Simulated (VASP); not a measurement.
# TePd (P6_3/mmc) in VASP: further runs

TePd is run at these levels: PBEsol; tasks: relaxation of cell and atoms.

All numbers are computed with VASP 6.6.1; they aren't measurements. Logs are shortened: lines on timing, memory, paths and dates and some standing lists are left out, and cuts for length are marked.

### Step 1. The cell of the first run

It takes space group P6_3/mmc (No. 194, hexagonal). Conventional cell: a = 4.158 Å, b = 4.158 Å, c = 5.616 Å, α = 90.00°, β = 90.00°, γ = 120.00°. Within 3.7 Å of Te (site symmetry -6m2) lie 6 Pd at 2.78 Å and 6 Te at 3.69 Å. Within 3.7 Å of Pd (site symmetry -3m) lie 6 Te at 2.78 Å and 2 Pd at 2.81 Å.

### Step 2. Relaxation of cell and atoms, PBEsol, target pressure 2 GPa, at which the enthalpy is minimised

Contents of INCAR:

```
SYSTEM = TePd
PREC = Accurate ; ENCUT = 600
EDIFF = 1E-6 ; ISMEAR = -1
SIGMA = 0.1 ; LREAL = .False.
LASPH = .True. ; NELM = 80
ALGO = Normal ; ISIF = 3
LWAVE = .False. ; LCHARG = .False.
GGA = PS ; IBRION = 2
NSW = 100 ; EDIFFG = -0.002
PSTRESS = 20.0
```

Contents of KPOINTS:

```
regular mesh
0
Gamma
  12 12 8
  0 0 0
```

Contents of POSCAR:

```
TePd
1.0
    4.1582679779      0.0000000000      0.0000000000
   -2.0791339890      3.6011657046      0.0000000000
    0.0000000000      0.0000000000      5.6163440830
Te Pd
2 2
Direct
    0.3333333333      0.6666666667      0.2500000000
    0.6666666667      0.3333333333      0.7500000000
    0.0000000000      0.0000000000      0.0000000000
    0.0000000000      0.0000000000      0.5000000000
```

Potentials or basis: VASP PAW PBE potentials, release 64 (Te, Pd).

Command:

```sh
> cat potpaw_PBE.64/Te/POTCAR potpaw_PBE.64/Pd/POTCAR > POTCAR
> mpirun -np 1 vasp_std > vasp.out
```

OUTCAR:

```text
SYSTEM = TePd
   PREC = Accurate
   ENCUT = 600
   EDIFF = 1E-6
   ISMEAR = -1
   LREAL = .False.
   LASPH = .True.
   NELM = 80
   ISIF = 3
   GGA = PS
   IBRION = 2
   NSW = 100
   EDIFFG = -0.002
   PSTRESS = 20.0

 ion  position               nearest neighbor table
   1  0.333  0.667  0.250-   3 2.78   4 2.78   3 2.78   4 2.78   3 2.78   4 2.78
   2  0.667  0.333  0.750-   3 2.78   4 2.78   3 2.78   4 2.78   3 2.78   4 2.78
   3  0.000  0.000  0.000-   1 2.78   2 2.78   2 2.78   1 2.78   2 2.78   1 2.78   4 2.81   4 2.81

   4  0.000  0.000  0.500-   1 2.78   2 2.78   2 2.78   1 2.78   2 2.78   1 2.78   3 2.81   3 2.81

  LATTYP: Found a hexagonal cell.
 ALAT       =     4.1582679779
 C/A-ratio  =     1.3506450553

  Lattice vectors:

 A1 = (   4.1582679779,   0.0000000000,   0.0000000000)
 A2 = (  -2.0791339890,   3.6011657046,   0.0000000000)
 A3 = (   0.0000000000,   0.0000000000,   5.6163440830)

Analysis of symmetry for initial positions (statically):
=====================================================================
 Subroutine PRICEL returns:
 Original cell was already a primitive cell.

 Routine SETGRP: Setting up the symmetry group for a
 hexagonal supercell.

 Subroutine GETGRP returns: Found 24 space group operations
 (whereof 12 operations were pure point group operations)
 out of a pool of 24 trial point group operations.

The static configuration has the point symmetry D_3d.
 The point group associated with its full space group is D_6h.

Analysis of symmetry for dynamics (positions and initial velocities):
=====================================================================
 Subroutine PRICEL returns:
 Original cell was already a primitive cell.

 Routine SETGRP: Setting up the symmetry group for a
 hexagonal supercell.

 Subroutine GETGRP returns: Found 24 space group operations
 (whereof 12 operations were pure point group operations)
 out of a pool of 24 trial point group operations.

The dynamic configuration has the point symmetry D_3d.
 The point group associated with its full space group is D_6h.

 Subroutine INISYM returns: Found 24 space group operations
 (whereof 12 operations are pure point group operations),
 and found     1 'primitive' translations

----------------------------------------------------------------------------------------

                                     Primitive cell

  volume of cell :      84.1026

  direct lattice vectors                    reciprocal lattice vectors
     4.158267978  0.000000000  0.000000000     0.240484742  0.138843930  0.000000000
    -2.079133989  3.601165705  0.000000000     0.000000000  0.277687861  0.000000000
     0.000000000  0.000000000  5.616344083     0.000000000  0.000000000  0.178051769

  length of vectors
     4.158267978  4.158267978  5.616344083     0.277687861  0.277687861  0.178051769

  position of ions in fractional coordinates (direct lattice)
     0.333333333  0.666666667  0.250000000
     0.666666667  0.333333333  0.750000000
     0.000000000  0.000000000  0.000000000
     0.000000000  0.000000000  0.500000000

  ion indices of the primitive-cell ions
   primitive index   ion index
                 1           1
                 2           2
                 3           3
                 4           4

----------------------------------------------------------------------------------------

 KPOINTS: regular mesh

Automatic generation of k-mesh.
 Grid dimensions read from file:
 generate k-points for:   12   12    8

 Generating k-lattice:

  Cartesian coordinates                     Fractional coordinates (reciprocal lattice)
     0.020040395  0.011570328  0.000000000     0.083333333  0.000000000  0.000000000
     0.000000000  0.023140655  0.000000000     0.000000000  0.083333333  0.000000000
     0.000000000  0.000000000  0.022256471     0.000000000  0.000000000  0.125000000

  Length of vectors
     0.023140655  0.023140655  0.022256471

  Shift w.r.t. Gamma in fractional coordinates (k-lattice)
     0.000000000  0.000000000  0.000000000

 Subroutine IBZKPT returns following result:
 ===========================================

 Found     95 irreducible k-points:

 Following reciprocal coordinates:
            Coordinates               Weight
  0.000000  0.000000  0.000000      1.000000
  0.083333 -0.000000  0.000000      6.000000
  0.166667  0.000000  0.000000      6.000000
  0.250000 -0.000000  0.000000      6.000000
  0.333333  0.000000  0.000000      6.000000
  0.416667 -0.000000  0.000000      6.000000
[... 16 lines left out ...]
  0.250000 -0.000000  0.125000     12.000000
  0.333333  0.000000  0.125000     12.000000
 [... further k-points ...]
   k-points           NKPTS =     95   k-points in BZ     NKDIM =     95   number of bands    NBANDS=     20
   number of dos      NEDOS =    301   number of ions     NIONS =      4
   total plane-waves  NPLWV =  62208
   dimension x,y,z NGX =    36 NGY =   36 NGZ =   48
   dimension x,y,z NGXF=    72 NGYF=   72 NGZF=   96
   ions per type =               2   2
   NGX,Y,Z   is equivalent  to a cutoff of  14.39, 14.39, 14.21 a.u.
   NGXF,Y,Z  is equivalent  to a cutoff of  28.79, 28.79, 28.42 a.u.
 SYSTEM =  TePd
   PREC   = accura    normal or accurate (medium, high low for compatibility)
   ISTART =      0    job   : 0-new  1-cont  2-samecut
   ICHARG =      2    charge: 1-file 2-atom 10-const
   ISPIN  =      1    spin polarized calculation?
   LNONCOLLINEAR =      F non collinear calculations
   LSORBIT =      F    spin-orbit coupling
   LASPH  =      T    aspherical Exc in radial PAW
   ENCUT  =  600.0 eV  44.10 Ry    6.64 a.u.   8.31  8.31 11.22*2*pi/ulx,y,z
   NELM   =     80;   NELMIN=  2; NELMDL= -5     # of ELM steps
   EDIFF  = 0.1E-05   stopping-criterion for ELM
   LREAL  =      F    real-space projection
   EDIFFG = -.2E-02   stopping-criterion for IOM
   NSW    =    100    number of steps for IOM
   IBRION =      2    ionic relax: 0-MD 1-quasi-New 2-CG
   NFREE  =      1    steps in history (QN), initial steepest desc. (CG)
   ISIF   =      3    stress and relaxation
   ISYM   =      2    0-nonsym 1-usesym 2-fastsym
   POTIM  = 0.5000    time-step for ionic-motion
   TEBEG  =    0.0;   TEEND  =   0.0 temperature during run
   PSTRESS=   20.0 pullay stress
   NELECT =      32.0000    total number of electrons
   NUPDOWN=      -1.0000    fix difference up-down
   EMIN   =  10.00;   EMAX   =-10.00  energy-range for DOS
   EFERMI =   0.00;   METHOD = LEGACY
   ISMEAR =    -1;   SIGMA  =   0.10  broadening in eV -4-tet -1-fermi 0-gaus
   EFERMI_NEDOS =   21; number of points for ismear=-14 and -15
   IALGO  =     38    algorithm
   IMIX   =      4    mixing-type and parameters
     AMIX     =   0.40;   BMIX     =  1.00
     AMIX_MAG =   1.60;   BMIX_MAG =  1.00
  volume/ion in A,a.u.               =      21.03       141.89
  Fermi-wavevector in a.u.,A,eV,Ry     =   1.186283  2.241750 19.147043  1.407268
  Thomas-Fermi vector in A             =   2.322459
   LORBIT       =      0    0 simple, 1 ext, 2 COOP (PROOUT), +10 PAW based schemes
   GGA     = PS    functional components
   LHFCALC =     F    Hartree Fock is set to
   AEXX    =    0.0000 exact exchange contribution
   IVDW    =     0    specifies the selected vdW correction
   LEPSILON=     F    determine dielectric tensor
   LRPA    =     F    only Hartree local field effects (RPA)
 conjugate gradient relaxation of ions
 non-spin polarized calculation
  energy-cutoff  :      600.00
  volume of cell :       84.10
 maximum number of plane-waves:      2854
 NGX is ok and might be reduce to    36
   NGX = 17   NGY = 17   NGZ = 23

--------------------------------------- Ionic step        1  -------------------------------------------

 number of electron      32.0000005 magnetization

 Free energy of the ion-electron system (eV)
  ---------------------------------------------------
  ext. energy  EPLUGINS =         0.00000000
  ---------------------------------------------------
  free energy    TOTEN  =       -20.54512386 eV

  energy without entropy =      -20.47858640  energy(sigma->0) =      -20.51185513

------------------------ aborting loop because EDIFF is reached ----------------------------------------

  FORCE on cell =-STRESS in cart. coord.  units (eV):
  Direction    XX          YY          ZZ          XY          YZ          ZX
  --------------------------------------------------------------------------------------
  -------------------------------------------------------------------------------------
  Total       -0.0103841     -0.0103841     -0.0233903      0.0000000     -0.0000000      0.0000000
  in kB       -0.1978198     -0.1978198     -0.4455911      0.0000000     -0.0000000      0.0000000
  external PRESSURE =     -20.2804102 kB  Pullay stress =      20.0000000 kB
[... 99 lines left out ...]
  FREE ENERGIE OF THE ION-ELECTRON SYSTEM (eV)
  ---------------------------------------------------
  free  energy   TOTEN  =       -20.5368153223 eV

  energy  without entropy=      -20.4714566722  energy(sigma->0) =      -20.50413600

  enthalpy is  TOTEN    =       -19.5043075211 eV   P V=        1.0325078013

[... ionic steps 4 to 9 ...]

--------------------------------------- Ionic step       10  -------------------------------------------

 number of electron      32.0000001 magnetization

------------------------ aborting loop because EDIFF is reached ----------------------------------------

  FORCE on cell =-STRESS in cart. coord.  units (eV):
  Direction    XX          YY          ZZ          XY          YZ          ZX
  --------------------------------------------------------------------------------------
  -------------------------------------------------------------------------------------
  Total        1.0196997      1.0196997      1.0344564     -0.0000000     -0.0000000      0.0000000
  in kB       19.7531592     19.7531592     20.0390204     -0.0000000     -0.0000000      0.0000000
  external PRESSURE =      -0.1515538 kB  Pullay stress =      20.0000000 kB
[... 65 lines left out ...]
  enthalpy is  TOTEN    =       -19.5043132096 eV   P V=        1.0324220536

--------------------------------------- Ionic step       12  -------------------------------------------

 number of electron      32.0000001 magnetization

 Free energy of the ion-electron system (eV)
  ---------------------------------------------------
  ext. energy  EPLUGINS =         0.00000000
  ---------------------------------------------------
  free energy    TOTEN  =       -20.53674752 eV

  energy without entropy =      -20.47134988  energy(sigma->0) =      -20.50404870

 E-fermi :   9.4368     XC(G=0): -11.4006

 val. band max:        9.4334071308   @ k =   0.3333   0.3333   0.1250
 cond. band min:       9.4421312450   @ k =   0.2500   0.2500   0.0000
 fundamental gap:      0.0087241142
 Fermi energy:         9.4367629459

 k-point     1 :       0.0000    0.0000    0.0000
  band No.  band energies     occupation
      1      -4.2536      2.00000
      2      -1.7009      2.00000
      3       2.7306      2.00000
      4       3.7902      2.00000
      5       3.7902      2.00000
      6       4.7323      2.00000
[... 12 lines left out ...]
     19      11.6205      0.00000
[... 513 lines left out ...]
      4       3.8277      2.00000
      5       4.0618      2.00000
      6       4.8758      2.00000
[... 12 lines left out ...]
     19      12.9392      0.00000
     20      13.5046      0.00000

 [... further k-points ...]

------------------------ aborting loop because EDIFF is reached ----------------------------------------

  FORCE on cell =-STRESS in cart. coord.  units (eV):
  Direction    XX          YY          ZZ          XY          YZ          ZX
  --------------------------------------------------------------------------------------
  -------------------------------------------------------------------------------------
  Total        1.0282552      1.0282552      1.0389930     -0.0000000      0.0000000      0.0000000
  in kB       19.9190460     19.9190460     20.1270548     -0.0000000      0.0000000      0.0000000
  external PRESSURE =      -0.0116178 kB  Pullay stress =      20.0000000 kB
[... 19 lines left out ...]
  FREE ENERGIE OF THE ION-ELECTRON SYSTEM (eV)
  ---------------------------------------------------
  free  energy   TOTEN  =       -20.5367475201 eV

  energy  without entropy=      -20.4713498798  energy(sigma->0) =      -20.50404870

  enthalpy is  TOTEN    =       -19.5043133021 eV   P V=        1.0324342180

 reached required accuracy - stopping structural energy minimisation
```

It took 24 min on 1 thread of Intel Xeon 8259CL, shared host; peak memory 0.38 GiB.

What came out:

```yaml
Free_energy: -20.5367 eV
Relaxed_volume: 20.68 Å³/atom
Relaxed_cell: a = 4.136 Å, b = 4.136 Å, c = 5.582 Å, α = 90.00°, β = 90.00°, γ = 120.00°
Space_group_after_relaxing_to_0.1_Å: P6_3/mmc (No. 194)
Energy_change_on_relaxing_the_run_minimises_the_enthalpy: +2.1 meV/atom
Ionic_steps: 12
Pressure_after_relaxing: 2.0 GPa
Band_gap_on_the_k_mesh: zero (bands 16 and 17 overlap by 1.36 eV)
```

The path:
| step | energy change (eV) | largest force (eV/Å) | pressure (GPa) | volume (Å³) |
| --- | --- | --- | --- | --- |
| 1 | 0.0000 | 0.0000 | -0.03 | 84.10 |
| 2 | 0.0472 | 0.0000 | 4.96 | 80.90 |
| 3 | 0.0083 | 0.0000 | 2.02 | 82.71 |
| 4 | 0.0080 | 0.0000 | 1.98 | 82.74 |
| 5 | 0.0080 | 0.0000 | 1.95 | 82.74 |
| 6 | 0.0080 | 0.0000 | 1.95 | 82.74 |
| 7 | 0.0082 | 0.0000 | 1.96 | 82.72 |
| 8 | 0.0089 | 0.0000 | 2.06 | 82.67 |
| 9 | 0.0084 | 0.0000 | 2.01 | 82.70 |
| 10 | 0.0084 | 0.0000 | 1.98 | 82.71 |
| 11 | 0.0084 | 0.0000 | 2.01 | 82.71 |
| 12 | 0.0084 | 0.0000 | 2.00 | 82.71 |

Final structure:
```
Te Pd
1.0
     4.13641    0.00000    0.00000
    -2.06820    3.58224    0.00000
     0.00000    0.00000    5.58168
Te Pd
2 2
Direct
  0.33333 0.66667 0.25000
  0.66667 0.33333 0.75000
  0.00000 0.00000 0.00000
  0.00000 0.00000 0.50000
```

Caveat: the cell is relaxed towards a set pressure, so the run minimises the enthalpy, not the energy; the PAW data sets were made with another functional, which shifts forces and pressure a little; spin-orbit coupling is left out, which moves the levels of the heavy elements.

### Step 3. Relaxation of cell and atoms, PBEsol, target pressure 4 GPa, at which the enthalpy is minimised

Contents of INCAR:

```
PREC = Accurate
ENCUT = 600
EDIFF = 1E-7
ISMEAR = -1
SIGMA = 0.1
LREAL = F
LASPH = T
NELM = 80
ALGO = Normal
ISIF = 3
LWAVE = F
LCHARG = F
GGA = PS
IBRION = 2
NSW = 100
EDIFFG = -0.002
PSTRESS = 40.0
```

Contents of KPOINTS:

```
regular mesh
0
Gamma
  12 12 8
```

POSCAR is that of step 2.

Potentials or basis: VASP PAW PBE potentials, release 64 (Te, Pd).

Command:

```sh
> cat potpaw_PBE.64/Te/POTCAR potpaw_PBE.64/Pd/POTCAR > POTCAR
> mpirun -np 1 vasp_std > vasp.out
```

Run time: 26 min. Hardware: 1 thread of Intel Xeon 8259CL, shared host; peak memory 0.39 GiB.

It converged, with:

| Item | Value |
| --- | --- |
| Free energy | -20.5136 eV |
| Relaxed volume | 20.37 Å³/atom |
| Relaxed cell | a = 4.116 Å, b = 4.116 Å, c = 5.554 Å, α = 90.00°, β = 90.00°, γ = 120.00° |
| Space group after relaxing (to 0.1 Å) | P6_3/mmc (No. 194) |
| Energy change on relaxing (the run minimises the enthalpy) | +7.9 meV/atom |
| Ionic steps | 10 |
| Pressure after relaxing | 4.0 GPa |
| Band gap on the k mesh | zero (bands 16 and 17 overlap by 1.38 eV) |

The path:
| step | energy change (eV) | largest force (eV/Å) | pressure (GPa) | volume (Å³) |
| --- | --- | --- | --- | --- |
| 1 | 0.0000 | 0.0000 | -0.03 | 84.10 |
| 2 | 0.1980 | 0.0000 | 11.00 | 77.83 |
| 3 | 0.0308 | 0.0000 | 3.95 | 81.49 |
| 4 | 0.0321 | 0.0000 | 4.04 | 81.44 |
| 5 | 0.0308 | 0.0000 | 3.95 | 81.49 |
| 6 | 0.0311 | 0.0000 | 3.96 | 81.48 |
| 7 | 0.0312 | 0.0000 | 3.98 | 81.48 |
| 8 | 0.0312 | 0.0000 | 3.98 | 81.48 |
| 9 | 0.0311 | 0.0000 | 3.98 | 81.48 |
| 10 | 0.0315 | 0.0000 | 4.00 | 81.46 |

Final structure:
```xyz
4
Lattice="4.1155 0.0000 0.0000 -2.0578 3.5641 0.0000 0.0000 0.0000 5.5538" Properties=species:S:1:pos:R:3 pbc="T T T"
Te    0.0000    2.3761    1.3884
Te    2.0578    1.1880    4.1654
Pd   -2.0578    3.5641    0.0000
Pd   -2.0578    3.5641    2.7769
```

Levels at points of the mesh, in eV from the Fermi level:
| k point | band 12 | band 13 | band 14 | band 15 | band 16 | band 17 | band 18 | band 19 | band 20 |
| --- | --- | --- | --- | --- | --- | --- | --- | --- | --- |
| (0.00, 0.00, 0.00) | -2.25 | -1.17 | -1.17 | -0.19 | 0.57 | 1.86 | 1.86 | 2.14 | 3.57 |
| (0.50, 0.00, 0.00) | -2.98 | -2.43 | -2.30 | -2.24 | -1.59 | 0.93 | 2.39 | 3.86 | 3.96 |
| (0.00, 0.00, 0.50) | -3.31 | -1.90 | -1.90 | 0.90 | 0.90 | 0.90 | 0.90 | 4.51 | 4.51 |
| (0.50, 0.00, 0.50) | -2.99 | -2.80 | -2.80 | -0.50 | -0.50 | 0.51 | 0.51 | 3.45 | 3.45 |

Caveat: the cell is relaxed towards a set pressure, so the run minimises the enthalpy, not the energy; the PAW data sets were made with another functional, which shifts forces and pressure a little; spin-orbit coupling is left out, which moves the levels of the heavy elements.

(Part 1 of 2 ends here.)
